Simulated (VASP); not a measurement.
# Na₂S: G0W0 on PBE, by tags set and frequency points

Na₂S, Fm-3m (no. 225), 3 atoms in the cell. PBE, GW; PAW potentials S_GW, Na_sv_GW (PBE set).

| Tags set | Frequency points | Quasiparticle gap on the mesh (eV) | Gap of the starting point on the mesh (eV) | Quasiparticle gap at the zone centre (eV) | Starting gap at the zone centre (eV) | Correction of the gap between the band edges on the mesh (eV) |
|---|---|---|---|---|---|---|
| NOMEGA = 48, OMEGAMAX left out | 48 | 4.27 | 2.47 | 4.27 | 2.47 | 1.80 |
| NOMEGA = 48, OMEGAMAX = 30 | 48 | 4.20 | 2.47 | 4.20 | 2.47 | 1.72 |
| NOMEGA = 96, OMEGAMAX left out | 96 | 4.12 | 2.47 | 4.12 | 2.47 | 1.65 |
| NOMEGA = 96, OMEGAMAX = 30 | 96 | 4.10 | 2.47 | 4.10 | 2.47 | 1.63 |
| NOMEGA = 96, OMEGAMAX = 20 | 96 | 4.09 | 2.47 | 4.09 | 2.47 | 1.62 |
| NOMEGA = 96, OMEGAMAX = 60 | 96 | 4.20 | 2.47 | 4.20 | 2.47 | 1.72 |
| NOMEGA = 200, OMEGAMAX left out | 200 | 4.09 | 2.47 | 4.09 | 2.47 | 1.61 |
| NOMEGA = 200, OMEGAMAX = 30 | 200 | 4.09 | 2.47 | 4.09 | 2.47 | 1.62 |

Limits: the gaps are those between levels on the mesh, so a band edge that lies off it isn't seen; an odd mesh misses the points of the zone boundary, where band edges often lie.

## Input of the first row

INCAR.step1:
```
PREC = Accurate ; ENCUT = 450
ISMEAR = 0 ; SIGMA = 0.05
LASPH = True ; LREAL = False
GGA = PE ; ALGO = Normal
EDIFF = 1E-8 ; NELM = 150
LWAVE = True ; LCHARG = False
KPAR = 4
```

INCAR.step2, as INCAR.step1 but for:
```
- ALGO = Normal
- NELM = 150
+ ALGO = Exact
+ NELM = 1
+ ISTART = 1
+ NBANDS = 252
+ LOPTICS = True
```

INCAR.step3:
```
PREC = Accurate ; ENCUT = 450
ISMEAR = 0 ; SIGMA = 0.05
LASPH = True ; LREAL = False
GGA = PE ; ALGO = EVGW0
NBANDS = 252 ; NBANDSGW = 16
ENCUTGW = 130 ; NOMEGA = 48
PRECFOCK = Fast ; ISTART = 1
LWAVE = False ; LCHARG = False
NELMGW = 1 ; KPAR = 4
```

KPOINTS:
```
k-points
0
Gamma
  3 3 3
```

POSCAR:
```
Na2S
1.0
    0.0000000000      3.2735000000      3.2735000000
    3.2735000000      0.0000000000      3.2735000000
    3.2735000000      3.2735000000      0.0000000000
S Na
1 2
Direct
    0.0000000000      0.0000000000      0.0000000000
    0.7500000000      0.7500000000      0.7500000000
    0.2500000000      0.2500000000      0.2500000000
```

Commands (each step's output is kept before the next begins):
```
cat potpaw_PBE.64/S_GW/POTCAR potpaw_PBE.64/Na_sv_GW/POTCAR > POTCAR
cp INCAR.step1 INCAR
mpirun -np 4 vasp_std > vasp.out
cp INCAR.step2 INCAR
mpirun -np 4 vasp_std > vasp.out
cp INCAR.step3 INCAR
mpirun -np 4 vasp_std > vasp.out
```

Changes of the last row against the first:
```
(step 3)
- NOMEGA = 48
+ NOMEGA = 200
+ OMEGAMAX = 30
```

VASP 6.6.1 took 33 s on 4 cores (AMD EPYC 9R45 (Zen 5)), a shared host.
